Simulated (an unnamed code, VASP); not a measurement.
# Cross-check of Al32H (interstitial H in fcc Al, hop from a tetrahedral to the next octahedral site) between VASP and the unnamed code, part 2 of 2

One calculation is typed for both programs; each brings its own data sets. How far apart do they land? The unnamed-code run is a path of several images between two structures; VASP solves one of them, and the two are compared there.

VASP 6.6.1 and the unnamed code.

So far: Starting point; the unnamed code: path of images, r2SCAN.

## (3) VASP: single point, r2SCAN, pair 1

Level of this step: r2SCAN; plane waves and PAW (Al, H) (VASP).

The same cell, functional, mesh and smearing now go to VASP, with its own data sets.

Lines of VASP's logs that name or quote its potential files are left out.

Input file INCAR:

```
SYSTEM = Al32H
PREC = Accurate
ENCUT = 440
EDIFF = 1E-06
NELM = 120
ISMEAR = 1
SIGMA = 0.1
LREAL = Auto
ALGO = Normal
METAGGA = R2SCAN
LASPH = .TRUE.
NBANDS = 72
LORBIT = 11
LWAVE = .FALSE.
LCHARG = .FALSE.
ISIF = 2
GGA_COMPAT = .FALSE.
LMIXTAU = .TRUE.
KPAR = 4
```

Input file POSCAR:

```
Al32H
1.0
    7.9876164942      0.0000000000      0.0000000000
    0.0000000000      7.9876164942      0.0000000000
    0.0000000000      0.0000000000      7.9876164942
Al H
32 1
Direct
    0.9996319303      0.9996319303      0.9996319303
    0.0005378325      0.2506896771      0.2506896771
    0.2506896771      0.0005378325      0.2506896771
    0.2506896771      0.2506896771      0.0005378325
    0.9977417544      0.9977417544      0.5006185516
    0.9977417544      0.2493814020      0.7522581992
    0.2493814020      0.9977417544      0.7522581992
    0.2416103729      0.2416103729      0.5083895807
    0.9977417544      0.5006185516      0.9977417544
    0.9977417544      0.7522581992      0.2493814020
    0.2416103729      0.5083895807      0.2416103729
    0.2493814020      0.7522581992      0.9977417544
    0.0005378325      0.4993102765      0.4993102765
    0.9996319303      0.7503680233      0.7503680233
    0.2506896771      0.4993102765      0.7494621211
    0.2506896771      0.7494621211      0.4993102765
    0.5006185516      0.9977417544      0.9977417544
    0.5083895807      0.2416103729      0.2416103729
    0.7522581992      0.9977417544      0.2493814020
    0.7522581992      0.2493814020      0.9977417544
    0.4993102765      0.0005378325      0.4993102765
    0.4993102765      0.2506896771      0.7494621211
    0.7503680233      0.9996319303      0.7503680233
    0.7494621211      0.2506896771      0.4993102765
    0.4993102765      0.4993102765      0.0005378325
    0.4993102765      0.7494621211      0.2506896771
    0.7494621211      0.4993102765      0.2506896771
    0.7503680233      0.7503680233      0.9996319303
    0.5083895807      0.5083895807      0.5083895807
    0.5006185516      0.7522581992      0.7522581992
    0.7522581992      0.5006185516      0.7522581992
    0.7522581992      0.7522581992      0.5006185516
    0.3749999768      0.3749999768      0.3749999768
```

Input file KPOINTS:

```
Automatic mesh
0
Gamma
3 3 3
0 0 0
```

The projector-augmented-wave data sets are Al and H (PBE family, release 64).

Launch:

```
$ mpirun -np 4 vasp_std
```

Numbers of over 12 decimals in the logs are rounded to 6 here.

What it wrote:

```text
[banner, memory and clock lines left out]
running    4 mpi-ranks, on    1 nodes
[...]
|                                                                             |
|               ----> ADVICE to this user running VASP <----                  |
|                                                                             |
|     You enforced a specific xc type in the INCAR file but a different       |
|     [... a line on the potential file left out ...]
|     I HOPE YOU KNOW WHAT YOU ARE DOING!                                     |
|                                                                             |

 LDA part: xc-table for (None), standard interpolation
 POSCAR, INCAR and KPOINTS ok, starting setup
[...]
entering main loop
       N       E                     dE             d eps       ncg     rms          rms(c)
DAV:   1     0.222687144177E+02    0.22269E+02   -0.32157E+04   576   0.989E+02
DAV:   2    -0.211284184136E+03   -0.23355E+03   -0.21642E+03   672   0.141E+02
DAV:   3    -0.224886922083E+03   -0.13603E+02   -0.13023E+02   728   0.284E+01
DAV:   4    -0.225133208631E+03   -0.24629E+00   -0.24431E+00   664   0.409E+00
[...]
DAV:  16    -0.218930307739E+03    0.13095E-04   -0.12706E-05   648   0.146E-02    0.420E-03
DAV:  17    -0.218930310418E+03   -0.26791E-05   -0.81996E-06   616   0.117E-02    0.247E-03
DAV:  18    -0.218930310649E+03   -0.23138E-06   -0.42868E-07   352   0.218E-03
   1 F= -.21893031E+03 E0= -.21893234E+03  d E =0.607869E-02
```

Parts of OUTCAR (step 3):

```text
  Total        2.3468523      2.3468523      2.3468523      0.0000000     -0.0000000     -0.0000000
  in kB        7.3781031      7.3781031      7.3781031      0.0000000     -0.0000000     -0.0000000
  external PRESSURE =       7.3781031 kB  Pullay stress =       0.0000000 kB

 POSITION                                       TOTAL-FORCE (eV/Angst)
 -----------------------------------------------------------------------------------
      7.98468      7.98468      7.98468        -0.007442     -0.007442     -0.007442
      0.00430      2.00241      2.00241        -0.004653     -0.002797     -0.002797
      2.00241      0.00430      2.00241        -0.002797     -0.004653     -0.002797
      2.00241      2.00241      0.00430        -0.002797     -0.002797     -0.004653
      7.96958      7.96958      3.99875         0.001906      0.001906      0.005350
      7.96958      1.99196      6.00875         0.001906     -0.005350     -0.001906
      1.99196      7.96958      6.00875        -0.005350      0.001906     -0.001906
      1.92989      1.92989      4.06082         0.004945      0.004945     -0.004945
      7.96958      3.99875      7.96958         0.001906      0.005350      0.001906
      7.96958      6.00875      1.99196         0.001906     -0.001906     -0.005350
      1.92989      4.06082      1.92989         0.004945     -0.004945      0.004945
      1.99196      6.00875      7.96958        -0.005350     -0.001906      0.001906
      0.00430      3.98830      3.98830        -0.004653      0.002797      0.002797
      7.98468      5.99365      5.99365        -0.007442      0.007442      0.007442
[...]
-----------------------------------------------------------------------------------
    total drift:                                0.000000      0.000000     -0.000000

  FREE ENERGIE OF THE ION-ELECTRON SYSTEM (eV)
  ---------------------------------------------------
  free  energy   TOTEN  =      -218.9303106493 eV

  energy  without entropy=     -218.9363893426  energy(sigma->0) =     -218.93233688

[... 3 further parts left out ...]
[key lines of the parts left out:]
E-fermi :   8.2954
```

The run ends at a pressure of 0.74 GPa, with forces up to 0.013 eV/Å.

## (4) Side by side

Known differences besides the potentials themselves: VASP keeps PBE cores, the unnamed code makes them for the functional; the cutoff is 500 eV in the unnamed code and 440 eV in VASP (PREC = Accurate, projectors in real space). Total energies have different zeros and are not compared.

The largest component of a force difference here is 2 meV/Å.

## (5) the unnamed code: path of images, r2SCAN

With cell and atoms fixed, the geometry can't cause a difference; cores, projectors, grids and the points listed under the comparison can.

The unnamed-code run is a path of several images between two structures; VASP solves one of them, and the two are compared there.

This is the run of step 2 again, met here at its other cell.

## (6) VASP: single point, r2SCAN, pair 2

The same cell, functional, mesh and smearing now go to VASP, with its own data sets.

INCAR is that of step 3.

Input file POSCAR:

```
Al32H
1.0
    7.9876164942      0.0000000000      0.0000000000
    0.0000000000      7.9876164942      0.0000000000
    0.0000000000      0.0000000000      7.9876164942
Al H
32 1
Direct
    0.9995357814      0.9995695837      0.9995548109
    0.9997601287      0.2510165581      0.2510156818
    0.2510409709      0.9997183140      0.2510551178
    0.2510303294      0.2510449771      0.9997862942
    0.9983625904      0.9983689753      0.5016904608
    0.9973745610      0.2499013318      0.7533820639
    0.2499313783      0.9974390358      0.7533610313
    0.2415708117      0.2416417966      0.5134416510
    0.9983525749      0.5016992244      0.9983618392
    0.9973793183      0.7533646620      0.2499048372
    0.2416351613      0.5133808068      0.2416730950
    0.2499293752      0.7533423775      0.9974356556
    0.9994467686      0.4995154691      0.4995173470
    0.9992992903      0.7503436106      0.7503149412
    0.2503736880      0.5002312020      0.7491078226
    0.2503580388      0.7490748967      0.5002512330
    0.5016615411      0.9983896323      0.9983910094
    0.5134291316      0.2416185105      0.2415694346
    0.7533553976      0.9974546850      0.2499244927
    0.7533610313      0.2499192345      0.9974397869
    0.4995276129      0.9993849229      0.4995507737
    0.5002686349      0.2503259892      0.7490959292
    0.7503196985      0.9992841419      0.7503751594
    0.7490556168      0.2503403865      0.5002509826
    0.4995169714      0.4995381292      0.9994430128
    0.5002720152      0.7490791533      0.2503231097
    0.7490722676      0.5002359594      0.2503531562
    0.7502952858      0.7503805427      0.9992808869
    0.5029475317      0.5029957313      0.5029633061
    0.5004479125      0.7508057008      0.7508177194
    0.7507811629      0.5004689450      0.7507741520
    0.7507939326      0.7507740268      0.5004693206
    0.3441877814      0.3440256555      0.3437981783
```

KPOINTS is that of step 3.

Launch:

```
$ mpirun -np 4 vasp_std
```

What it wrote:

```text
[banner, memory and clock lines left out]
running    4 mpi-ranks, on    1 nodes
[...]
[... a notice as in an earlier step ...]

 LDA part: xc-table for (None), standard interpolation
 POSCAR, INCAR and KPOINTS ok, starting setup
[...]
entering main loop
       N       E                     dE             d eps       ncg     rms          rms(c)
DAV:   1     0.203185994421E+02    0.20319E+02   -0.31890E+04  2016   0.986E+02
DAV:   2    -0.212250107465E+03   -0.23257E+03   -0.21716E+03  2408   0.141E+02
DAV:   3    -0.224824746181E+03   -0.12575E+02   -0.12087E+02  2512   0.278E+01
DAV:   4    -0.225039385644E+03   -0.21464E+00   -0.21284E+00  2384   0.392E+00
[...]
DAV:  17    -0.218807084417E+03   -0.42440E-05   -0.87051E-06  2144   0.124E-02    0.190E-03
DAV:  18    -0.218807082152E+03    0.22651E-05   -0.27200E-07  1152   0.239E-03    0.689E-04
DAV:  19    -0.218807081284E+03    0.86795E-06   -0.27101E-07  1096   0.270E-03
   1 F= -.21880708E+03 E0= -.21880698E+03  d E =-.307280E-03
```

Parts of OUTCAR (step 6):

```text
  Total        2.4186161      2.4122252      2.4039714     -0.5420766     -0.5255454     -0.5331989
  in kB        7.6037162      7.5836244      7.5576760     -1.7041963     -1.6522252     -1.6762863
  external PRESSURE =       7.5816722 kB  Pullay stress =       0.0000000 kB

 POSITION                                       TOTAL-FORCE (eV/Angst)
 -----------------------------------------------------------------------------------
      7.98391      7.98418      7.98406        -0.002554     -0.004062     -0.003399
      7.98570      2.00502      2.00502         0.000708     -0.001360     -0.000858
      2.00522      7.98537      2.00533        -0.002469      0.001076     -0.001932
      2.00513      2.00525      7.98591        -0.002998     -0.002879     -0.001806
      7.97454      7.97459      4.00731        -0.013664     -0.013489     -0.002947
      7.96665      1.99612      6.01773        -0.000658     -0.003580     -0.006908
      1.99636      7.96716      6.01756        -0.005837     -0.003139     -0.005389
      1.92958      1.93014      4.10118        -0.025677     -0.027794     -0.014849
      7.97446      4.00738      7.97453        -0.012539     -0.002990     -0.012621
      7.96668      6.01759      1.99614        -0.000481     -0.007024     -0.004154
      1.93009      4.10069      1.93039        -0.033657     -0.005756     -0.032974
      1.99634      6.01741      7.96713        -0.006113     -0.005529     -0.002607
      7.98320      3.98994      3.98995        -0.005086     -0.003233     -0.002754
      7.98202      5.99346      5.99323        -0.003559     -0.004278     -0.002639
[...]
-----------------------------------------------------------------------------------
    total drift:                               -0.007729     -0.007474     -0.007211

  FREE ENERGIE OF THE ION-ELECTRON SYSTEM (eV)
  ---------------------------------------------------
  free  energy   TOTEN  =      -218.8070812843 eV

  energy  without entropy=     -218.8067740040  energy(sigma->0) =     -218.80697886

[... 1 part as in an earlier step ...]

[... 1 further part left out ...]
[key lines of the parts left out:]
E-fermi :   8.2986
```

The run ends at a pressure of 0.76 GPa, with forces up to 0.37 eV/Å.

## (7) Comparison

Forces on 9 of the 33 atoms, those with the largest forces and the largest differences (eV/Å; atoms numbered as in POSCAR):

| atom | unnamed code x, y, z | VASP x, y, z |
| --- | --- | --- |
| Al5 | -0.015, -0.015, -0.002 | -0.014, -0.013, -0.003 |
| Al6 | -0.006, -0.004, -0.003 | -0.001, -0.004, -0.007 |
| Al8 | -0.027, -0.030, -0.010 | -0.026, -0.028, -0.015 |
| Al9 | -0.014, -0.002, -0.014 | -0.013, -0.003, -0.013 |
| Al10 | -0.005, -0.003, -0.005 | 0.000, -0.007, -0.004 |
| Al11 | -0.035, 0.000, -0.035 | -0.034, -0.006, -0.033 |
| Al17 | -0.003, -0.015, -0.015 | -0.004, -0.014, -0.014 |
| Al18 | -0.001, -0.035, -0.032 | -0.006, -0.033, -0.030 |
| H33 | 0.209, 0.212, 0.226 | 0.209, 0.212, 0.225 |

The forces differ by 1.9 meV/Å r.m.s., which is 5.0 % of the r.m.s. force of 0.039 eV/Å (both taken over all components).

## (8) the unnamed code: path of images, r2SCAN

With cell and atoms fixed, the geometry can't cause a difference; cores, projectors, grids and the points listed under the comparison can.

The unnamed-code run is a path of several images between two structures; VASP solves one of them, and the two are compared there.

This is the run of step 2 again, met here at its other cell.

## (9) VASP: single point, r2SCAN, pair 3

The same cell, functional, mesh and smearing now go to VASP, with its own data sets.

INCAR is that of step 6.

Input file POSCAR:

```
Al32H
1.0
    7.9876164942      0.0000000000      0.0000000000
    0.0000000000      7.9876164942      0.0000000000
    0.0000000000      0.0000000000      7.9876164942
Al H
32 1
Direct
    0.9991181349      0.9991190113      0.9991108737
    0.9985356708      0.2502571326      0.2502600120
    0.2502562562      0.9985365472      0.2502600120
    0.2502550669      0.2502559433      0.9985234644
    0.9994521520      0.9994530284      0.5011774167
    0.9975299890      0.2497052158      0.7527837002
    0.2497043394      0.9975308654      0.7527837002
    0.2449433446      0.2449442211      0.5139498126
    0.9994545306      0.5011742869      0.9994467686
    0.9975282363      0.7527882072      0.2497061547
    0.2449370849      0.5139588266      0.2449470379
    0.2497063424      0.7527873934      0.9975286120
    0.9991222037      0.4994527470      0.4994583182
    0.9988459010      0.7499497509      0.7499466836
    0.2497741349      0.5007475638      0.7490765242
    0.2497742601      0.7490794037      0.5007487532
    0.5011734105      0.9994554070      0.9994467686
    0.5139579502      0.2449379614      0.2449470379
    0.7527873307      0.9975291128      0.2497061547
    0.7527865170      0.2497072189      0.9975286120
    0.4994518706      0.9991230801      0.4994583182
    0.5007466874      0.2497750113      0.7490765242
    0.7499488745      0.9988467774      0.7499466836
    0.7490785273      0.2497751365      0.5007487532
    0.4994538737      0.4994547501      0.9991165074
    0.5007484402      0.7490809686      0.2497738220
    0.7490800922      0.5007493166      0.2497738220
    0.7499510028      0.7499518792      0.9988329435
    0.5028840584      0.5028849348      0.5028863119
    0.5002883530      0.7503381646      0.7503344088
    0.7503372882      0.5002892294      0.7503344088
    0.7503370379      0.7503379143      0.5002958020
    0.3123854283      0.3123863047      0.3124342539
```

KPOINTS is that of step 6.

Launch:

```
$ mpirun -np 4 vasp_std
```

What it wrote:

```text
[... set-up lines as in an earlier step ...]
 entering main loop
       N       E                     dE             d eps       ncg     rms          rms(c)
DAV:   1     0.212862603124E+02    0.21286E+02   -0.32102E+04  1440   0.989E+02
DAV:   2    -0.211548557789E+03   -0.23283E+03   -0.21534E+03  1688   0.141E+02
DAV:   3    -0.224728387970E+03   -0.13180E+02   -0.12598E+02  1776   0.280E+01
DAV:   4    -0.224974806233E+03   -0.24642E+00   -0.24409E+00  1696   0.406E+00
[...]
DAV:  14    -0.218718324699E+03   -0.20371E-03   -0.89955E-04  1520   0.144E-01    0.626E-02
DAV:  15    -0.218717982105E+03    0.34259E-03   -0.39208E-04  1504   0.860E-02    0.378E-02
DAV:  16    -0.218717982926E+03   -0.82126E-06   -0.83614E-06  1720   0.102E-02
   1 F= -.21871798E+03 E0= -.21871764E+03  d E =-.103641E-02
```

OUTCAR, selected parts (step 9):

```text
  Total        2.4910577      2.4910577      2.4952025     -0.5439737     -0.5444452     -0.5444452
  in kB        7.8314602      7.8314602      7.8444909     -1.7101605     -1.7116428     -1.7116428
  external PRESSURE =       7.8358038 kB  Pullay stress =       0.0000000 kB

 POSITION                                       TOTAL-FORCE (eV/Angst)
 -----------------------------------------------------------------------------------
      7.98057      7.98058      7.98051         0.001388      0.001388      0.000739
      7.97592      1.99896      1.99898        -0.002979     -0.001443     -0.001683
      1.99895      7.97593      1.99898        -0.001443     -0.002979     -0.001683
      1.99894      1.99895      7.97582        -0.001304     -0.001304     -0.002055
      7.98324      7.98325      4.00321         0.001531      0.001531      0.001300
      7.96789      1.99455      6.01295         0.003605      0.001373     -0.001997
      1.99454      7.96789      6.01295         0.001373      0.003605     -0.001997
      1.95651      1.95652      4.10523        -0.000660     -0.000660     -0.005794
      7.98326      4.00319      7.98320         0.001204      0.001214      0.001525
      7.96787      6.01298      1.99456         0.003647     -0.002090      0.001289
      1.95646      4.10531      1.95654         0.000227     -0.007906     -0.000413
      1.99456      6.01298      7.96788         0.001291     -0.002067      0.003860
      7.98060      3.98944      3.98948        -0.000011      0.001723      0.001500
      7.97840      5.99031      5.99029        -0.002805     -0.000113      0.000073
[...]
-----------------------------------------------------------------------------------
    total drift:                               -0.011657     -0.005681     -0.011258

  FREE ENERGIE OF THE ION-ELECTRON SYSTEM (eV)
  ---------------------------------------------------
  free  energy   TOTEN  =      -218.7179829264 eV

  energy  without entropy=     -218.7169465178  energy(sigma->0) =     -218.71763746

[... 1 part as in an earlier step ...]

[... 2 further parts left out ...]
[key lines of the parts left out:]
E-fermi :   8.2937
```

The run ends at a pressure of 0.78 GPa, with forces up to 0.0079 eV/Å.

## (10) Side by side

The largest component of a force difference here is 7 meV/Å.

## (11) Summary of results

| Quantity | Value |
| --- | --- |
| r.m.s. force difference (single point, r2SCAN, pair 1) | 1.4 meV/Å |
| r.m.s. force difference (single point, r2SCAN, pair 2) | 1.9 meV/Å |
| r.m.s. force difference (single point, r2SCAN, pair 3) | 1.9 meV/Å |

What this shows: The r.m.s. force difference is 1.9 meV/Å (single point, r2SCAN, pair 2), within the 12 meV/Å picked in this series as the mark of a large difference. 2 further pairs of this series are not shown here. How closely two codes agree says nothing of how well the functional describes the real material.

[Lines on the potential files, build, host, timing and source positions are cut from VASP's logs without a mark.]

[Logs are printed without paths, hosts, clocks, repeated set-up lines and the standing remarks that a program may print on its own settings, such as how far it seeks lower states.]

[Hosts, paths, dates, database ids (printed as entryN), source tags and the programs' standing remarks are cut or masked in the printed files.]

[VASP runs that did not converge can be left out without a line of their own.]
